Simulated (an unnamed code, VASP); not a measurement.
# CdTe in two plane-wave programs

Wanted: the spread between two codes on one cell, functional and k mesh. The structure shown is the end of the unnamed-code relaxation below.

Program: the unnamed code. Level of theory: plane waves, with VASP 6.6.1 beside it; HSE06. Results are calculated unless marked as measured.

## Step 1: The starting structure

Symmetry: F-43m, No. 216, cubic system. Conventional cell: a = 6.574 Å, b = 6.574 Å, c = 6.574 Å, α = 90.00°, β = 90.00°, γ = 90.00°. Nearest to Cd lie 4 Te at 2.85 Å. Nearest to Te lie 4 Cd at 2.85 Å. Farther neighbours and most contacts between anions are not listed.

## Step 2: unnamed code: relaxation, HSE06

The unnamed code runs on its default PAW (the set named soft_2) files.

This run makes the geometry at which the two programs are then compared.

Input file input.yaml:

```yaml
crystal:
  lattice:
    - [0.0, 3.24, 3.24]
    - [3.24, 0.0, 3.24]
    - [3.24, 3.24, 0.0]
  atoms:
    - { symbol: Cd, position: [0.0, 0.0, 0.0] }
    - { symbol: Te, position: [0.25, 0.25, 0.25] }
kpoints:
  mp_grid: { grid: [4, 4, 4] }
hamiltonian:
  xc: hse06
scf:
  occupations: { method: gaussian, width: 0.02 }
output:
  forces: true
  stress: true
  eigenvalues: true
relax:
  adjacent_minimum: "off"
  f_tol: 0.005
  max_steps: 15
  cell: { stress_tol: 0.03 }
```

Launch:

```
> dft run input.yaml --threads 4 --pin off --max-ram 8192MiB --backend cpu --events-out ev --progress --plain --runs-dir out
```

Numbers of over 12 decimals in the logs are rounded to 6 here.

What it wrote:

```text
Engine: dft, aarch64-unknown-linux-gnu
Pseudopotentials: kind: paw
Pseudopotential: Cd, paw, valence charge 20, recommended cutoff 420 eV (normal), Cd.paw
Pseudopotential: Te, paw, valence charge 16, recommended cutoff 420 eV (normal), Te.paw
Functional definition: HSE06
  parameter a = 0.25
  parameter omega = 0.11/bohr
  exchange = pbe_x - a*pbe_x_sr(omega) + a*exact_x_sr(omega)
  correlation = pbe_c
Crystal: 2 atoms, lattice volume = 68.024 Å³
Basis set: ecut = 420 eV, 1363 PW (Γ), exchange–correlation on 64×64×64 points (8 copies of the dense FFT grid, shifted against one another)
Bands: 22, of which v1, the nominal top of the filled ones, is band 18 counted from 1 (17 counted from 0)
Symmetry: 24 space group operations
Space group: F-43m (ITA 216), of the structure as read, at distance tolerance 4.1e-5 Å
k-points: 8 of 64 (time reversal used)
Non-local potential: Cd, projectors of the file, l = 0: 3, l = 1: 2, l = 2: 2, l = 3: 1
Non-local potential: Te, projectors of the file, l = 0: 2, l = 1: 2, l = 2: 2, l = 3: 2
PAW form: soft (Blöchl's): semilocal exchange-correlation on the pseudo side does not see the compensation charge
PAW frozen core: Cd, regenerated for the run's functional, and the local potential with it (the file was generated under x = pbe(κ = 0.804, μ = 0.219515), c = pbe(β = 0.066725))
PAW frozen core: Te, regenerated for the run's functional, and the local potential with it (the file was generated under x = pbe(κ = 0.804, μ = 0.219515), c = pbe(β = 0.066725))
PAW one-centre angular grid: Cd, 590 points (default); XC on 64 Gauss nodes
PAW one-centre angular grid: Te, 590 points (default); XC on 64 Gauss nodes
Initial density: superposition of atomic densities (neutral atoms: chi_scale 0, normalization atom), corrected by the library's trained network
Initial wavefunctions: pseudopotential atomic-orbital guess
Functional: x = pbe(κ = 0.804, μ = 0.219515), c = pbe(β = 0.066725), warm-up for x = pbe(κ = 0.804, μ = 0.219515) + 0.25 (exact − pbe) at short range (hse, ω = 0.207870 Å⁻¹), c = pbe(β = 0.066725); HSE06 as pw.x's `hse` composes it (authors' and Libxc's form: `xc: wpbeh`)
SCF iter   1: F=—  HF=-15235.242744 eV  |F-HF|=—  |Δ(HF+E_count)|=         —  Δρ=8.61e-4  dr2=7.23e-4  ethr=1.77e-3  ⟨swp⟩=7.9  Hψ=746  notcnv=0
preconditioner: auto → none  [insulator: Δε(μ)=0.753 eV  Ē_g=11.362 eV  σ=0.020 eV  W_gap=1.00  n_scr=14 (ndim 8)  ℏωp=19.1 eV  f_vac=0.191  D(μ)=0.00/eV (n_scr^D=0)]
iter 2 solved again at ethr=3.42e-8 eV; its pass at ethr=2.01e-6 eV (dr2=1.23e-5 eV) is discarded
SCF iter   2: F=-15235.243018 eV  HF=-15235.242951 eV  |F-HF|=6.61e-5  |Δ(HF+E_count)|=   2.07e-4  Δρ=1.68e-4  dr2=1.24e-5  ethr=3.42e-8  ⟨swp⟩=3.0  Hψ=928  notcnv=0
SCF 1 stopped early in 2 iterations: F = -15235.243018 eV  dr2 = 1.24e-5
  greatest PAW one-centre occupation: 1.000 electrons in one spin orbital (limit 2), on the Cd atom at site 0 (counted from 0), in its partial waves of l = 0
Initial density: handed on by an earlier stage of this run
Initial wavefunctions: those handed on with the density
Functional: x = pbe(κ = 0.804, μ = 0.219515) + 0.25 (exact − pbe) at short range (hse, ω = 0.207870 Å⁻¹), c = pbe(β = 0.066725); HSE06 as pw.x's `hse` composes it (authors' and Libxc's form: `xc: wpbeh`)
Exchange kernel: α = 0.2500, screened, ω = 0.2079 Å⁻¹, Wigner–Seitz truncation, v(0) = 1040.1607 eV·Å³, q-mesh 4×4×4, nearest image of the exchange supercell L = 18.33 Å, pair-density grid 18×18×18, without the augmentation charges, whose exchange is taken in its separable form by FFT convolution over the k-point mesh (sized by the pseudopotential files, 27×27×27 at the most), smooth part of the exact exchange by density-matrix convolution
Frozen-core exchange: fock
SCF iter   1: F=—  HF=-15243.573824 eV  |F-HF|=—  |Δ(HF+E_count)|=         —  Δρ=5.65e-3  dr2=1.62e-2  ethr=3.43e-7  ⟨swp⟩=7.4  Hψ=843  notcnv=0
preconditioner: auto → none  [insulator: Δε(μ)=1.595 eV  Ē_g=13.198 eV  σ=0.020 eV  W_gap=1.00  n_scr=14 (ndim 8)  ℏωp=19.1 eV  f_vac=0.191  D(μ)=0.00/eV (n_scr^D=0)]
SCF iter   2: F=—  HF=-15243.569753 eV  |F-HF|=—  |Δ(HF+E_count)|=   4.07e-3  Δρ=2.02e-3  dr2=1.86e-3  ethr=3.43e-7  ⟨swp⟩=4.0  Hψ=615  notcnv=0
SCF iter   3: F=—  HF=-15243.576965 eV  |F-HF|=—  |Δ(HF+E_count)|=   7.21e-3  Δρ=1.44e-3  dr2=8.48e-4  ethr=3.43e-7  ⟨swp⟩=4.0  Hψ=594  notcnv=0
SCF iter   4: F=—  HF=-15243.576837 eV  |F-HF|=—  |Δ(HF+E_count)|=   1.28e-4  Δρ=4.06e-4  dr2=7.07e-5  ethr=3.43e-7  ⟨swp⟩=3.8  Hψ=426  notcnv=0
SCF iter   5: F=—  HF=-15243.576966 eV  |F-HF|=—  |Δ(HF+E_count)|=   1.29e-4  Δρ=1.37e-4  dr2=1.08e-5  ethr=1.56e-7  ⟨swp⟩=3.1  Hψ=387  notcnv=0
[...]
SCF iter   6: F=-15243.592164 eV  HF=-15243.592164 eV  |F-HF|=1.82e-12  |Δ(HF+E_count)|=  8.37e-11  Δρ=4.64e-8  dr2=1.78e-12  ethr=1.01e-12 (applied; sched 1.00e-12)  ⟨swp⟩=3.0  Hψ=360  notcnv=0
SCF 14 converged in 6 iterations: F = -15243.592164 eV  dr2 = 1.78e-12
  Residual-converged pass: ⟨swp⟩=4.4  Hψ=556  notcnv=0  max |occ|·‖R‖ = 9.6e-9 eV (tolerance 1.0e-8 eV)  dr2=1.65e-12  dr2_onsite=1.72e-13  max |Δocc| = 0.0e0
hybrid outer 2: dexx = +3.928e-8 eV, tail = 7.80e-9 eV, Δε = 7.29e-4 eV (about 3.73e-5 eV left of the loop's levels)
[...]
Frozen-core exchange: fock
[...]
SCF iter   1: F=—  HF=-15243.593052 eV  |F-HF|=—  |Δ(HF+E_count)|=         —  Δρ=1.88e-4  dr2=2.18e-6  ethr=2.19e-8  ⟨swp⟩=13.5  Hψ=1243  notcnv=3
preconditioner: auto → none  [insulator: Δε(μ)=2.222 eV  Ē_g=13.530 eV  σ=0.020 eV  W_gap=1.00  n_scr=14 (ndim 8)  ℏωp=18.7 eV  f_vac=0.201  D(μ)=0.00/eV (n_scr^D=0)]
SCF iter   2: F=—  HF=-15243.593495 eV  |F-HF|=—  |Δ(HF+E_count)|=   4.42e-4  Δρ=8.96e-5  dr2=6.31e-7  ethr=5.51e-9  ⟨swp⟩=3.1  Hψ=439  notcnv=0  defer=1
SCF iter   3: F=—  HF=-15243.593630 eV  |F-HF|=—  |Δ(HF+E_count)|=   1.35e-4  Δρ=2.01e-5  dr2=7.38e-8  ethr=1.20e-9  ⟨swp⟩=3.1  Hψ=422  notcnv=0  defer=1
SCF iter   4: F=—  HF=-15243.593635 eV  |F-HF|=—  |Δ(HF+E_count)|=   5.49e-6  Δρ=7.36e-6  dr2=1.67e-8  ethr=1.95e-10  ⟨swp⟩=4.2  Hψ=505  notcnv=0  defer=27
iter 5 solved again at ethr=1.00e-12 eV; its pass at ethr=4.65e-11 eV (dr2=1.43e-10 eV) is discarded
SCF iter   5: F=-15243.593620 eV  HF=-15243.593635 eV  |F-HF|=1.59e-5  |Δ(HF+E_count)|=   2.80e-7  Δρ=6.66e-7  dr2=1.49e-10  ethr=1.00e-12  ⟨swp⟩=2.6  Hψ=865  notcnv=0
SCF 16 stopped early in 5 iterations: F = -15243.593620 eV  dr2 = 1.49e-10
hybrid outer 1: dexx = +2.041e-6 eV, tail = 2.04e-6 eV
Exchange kernel: α = 0.2500, screened, ω = 0.2079 Å⁻¹, Wigner–Seitz truncation, v(0) = 1040.9908 eV·Å³, q-mesh 4×4×4, nearest image of the exchange supercell L = 18.59 Å, pair-density grid 18×18×18, without the augmentation charges, whose exchange is taken in its separable form by FFT convolution over the k-point mesh (sized by the pseudopotential files, 27×27×27 at the most), smooth part of the exact exchange by density-matrix convolution
Frozen-core exchange: fock
SCF iter   1: F=—  HF=-15243.593621 eV  |F-HF|=—  |Δ(HF+E_count)|=         —  Δρ=3.91e-6  dr2=9.08e-9  ethr=1.74e-9  ⟨swp⟩=11.2  Hψ=579  notcnv=0
preconditioner: auto → none  [insulator: Δε(μ)=1.505 eV  Ē_g=12.969 eV  σ=0.020 eV  W_gap=1.00  n_scr=14 (ndim 8)  ℏωp=18.7 eV  f_vac=0.201  D(μ)=0.00/eV (n_scr^D=0)]
SCF iter   2: F=—  HF=-15243.593621 eV  |F-HF|=—  |Δ(HF+E_count)|=   2.35e-8  Δρ=1.02e-6  dr2=9.07e-11  ethr=2.32e-11  ⟨swp⟩=4.0  Hψ=383  notcnv=0
SCF iter   3: F=—  HF=-15243.593621 eV  |F-HF|=—  |Δ(HF+E_count)|=   2.11e-8  Δρ=2.84e-7  dr2=2.08e-11  ethr=1.28e-12 (applied; sched 1.00e-12)  ⟨swp⟩=4.0  Hψ=411  notcnv=0
SCF iter   4: F=-15243.593621 eV  HF=-15243.593621 eV  |F-HF|=9.09e-12  |Δ(HF+E_count)|=  7.40e-10  Δρ=4.33e-8  dr2=9.38e-13  ethr=1.00e-12  ⟨swp⟩=2.0  Hψ=320  notcnv=0
SCF 17 converged in 4 iterations: F = -15243.593621 eV  dr2 = 9.38e-13
  Residual-converged pass: ⟨swp⟩=4.8  Hψ=549  notcnv=0  max |occ|·‖R‖ = 9.6e-9 eV (tolerance 1.0e-8 eV)  dr2=1.37e-12  dr2_onsite=3.08e-13  max |Δocc| = 0.0e0
hybrid outer 2: dexx = +6.211e-10 eV, tail = 2.72e-11 eV, Δε = 1.15e-4 eV (about 2.78e-6 eV left of the loop's levels)
relax step   5: F+E_penalty+E_count = -15243.59362106 eV  Δ(F+E_penalty+E_count) = -1.457e-3 eV  max|allowed force component| = 2.573e-17 eV/Å  Δτ_max = 0.0000 Å  P = -0.007 GPa  Ω = 71.016 Å³  stress off target by 6.79e-3 GPa  SCF on the basis re-selected at this cell (its energy is not comparable with the rows above)  (9 SCF iters)
basis re-selected at this cell: Δ(F+E_penalty+E_count) = -1.457e-3 eV, ΔP = -0.010 GPa vs the last step (what re-selecting the basis moved, of the pressure what is left beyond the Pulay correction that the steps carried, after the strain that the cell walked since its last selection, with what the two solves' SCF thresholds leave and, on support functions, any second-order correction that the steps lacked; it is no m [...]
hybrid SCF converged: 2 outer / 9 inner (+0 warm-up), last move |dexx| = 6.21e-10 eV, tail = 2.72e-11 eV
Stability not checked: this state was not tested for a lower state beside it, because the functional holds exact exchange (a hybrid, or Hartree-Fock), whose exchange loop this test does not read (fock_operator; see scf.lower_state_search)
Free energy (F): -15243.593621 eV
Frozen-core exchange: fock
Harris-Foulkes:  -15243.593621 eV  (|F-HF|=9.09e-12)
Internal energy: -15243.593621 eV  (E = F + TS)
E sigma→0 (E₀):  -15243.593621 eV
Fermi energy:    7.153635 eV
--- Per-component energies (eV) ---
  E_band       = -896.445673
  E_kinetic    = 685.690147
  E_local      = -5515.071216  (includes V_loc(G=0)·N_el)
  E_nonlocal   = -277.126331
  E_hartree    = 2776.426095
  E_xc         = -240.816155
  E_vxc        = -258.743731  (∫ρ·V_xc dr)
  E_exx        = -133.447019  (= α·E_x^exact, valence–valence)
  E_paw        = -8682.165066  (= ΣΔE_a)
  E_vpaw       = -817.152609  (= ΣTr[D̂ρ^β])
  E_aug_tail   = -0.000185  (compensation charges beyond the density's cutoff)
  E_ewald      = -3856.301176
  E_core_change = -0.782715  (= ΣΔE_core)
  E_smearing   = -0.000000  (= −TS)
  E_closure    = -0.000001  (closes the sum)
  Σ components = -15243.593621   (vs F -15243.593621, Δ=-1.82e-12)
--- Forces (eV/Å), atoms counted from 1 ---
  atom   1  Cd     0.00000000    -0.00000000    -0.00000000
  atom   2  Te    -0.00000000     0.00000000     0.00000000
  max |Σ_I F_I| component: 4.57e-17 eV/Å
--- Stress (GPa, compression-positive) ---
       -0.006786      -0.000000      -0.000000
        0.000000      -0.006786       0.000000
       -0.000000       0.000000      -0.006786
  P = ⅓ Tr σ = -0.0068 GPa (-0.068 kbar)
--- Band table (eV; the first three rows and the last of 8) ---
  k-point 0: bands = [... 14 lower, -2.8876, 6.4009, 6.4009, 6.4009, 7.9061, 11.8874, 11.8874, 11.8874]
  k-point 1: bands = [... 14 lower, -2.8880, 3.6783, 5.9837, 5.9837, 9.1581, 12.4415, 12.4415, 12.5595]
  k-point 2: bands = [... 14 lower, -2.4628, 1.9242, 5.6378, 5.6378, 9.0021, 12.4621, 12.4621, 14.2933]
  k-point 7: bands = [... 14 lower, -2.2192, 2.1771, 4.0773, 4.2553, 11.4909, 11.8285, 12.8506, 13.5434]
--- Relaxed structure (4 steps of the walk, 4 accepted, 1 SCFs on fresh bases) ---
  F+E_penalty+E_count = -15243.59362106 eV   max|allowed force component| = 2.573e-17 eV/Å   (the final SCF, on the basis selected at the relaxed cell)
  cell:  # Å, volume = 71.0161 Å³
    - [0, 3.286818, 3.286818]
    - [3.286818, 0, 3.286818]
    - [3.286818, 3.286818, 0]
  atoms:
    - { symbol: Cd, position: [0, 0, 0] }
    - { symbol: Te, position: [0.25, 0.25, 0.25] }
```

It took 30 s on 4 threads of Arm Neoverse V2, shared host; peak memory 0.95 GiB.

Reading the cycles: dr2 is the Hartree energy of the density residual (eV), the measure of convergence; HF is the Harris–Foulkes estimate of the energy, which meets the free energy F at convergence.

(Continued in part 2 of 2.)

[Lines on the potential files, build, host, timing and source positions are cut from VASP's logs without a mark.]

[Logs are printed without paths, hosts, clocks, repeated set-up lines and the standing remarks that a program may print on its own settings, such as how far it seeks lower states.]

[Hosts, paths, dates, database ids (printed as entryN), source tags and the programs' standing remarks are cut or masked in the printed files.]

[VASP runs that did not converge can be left out without a line of their own.]
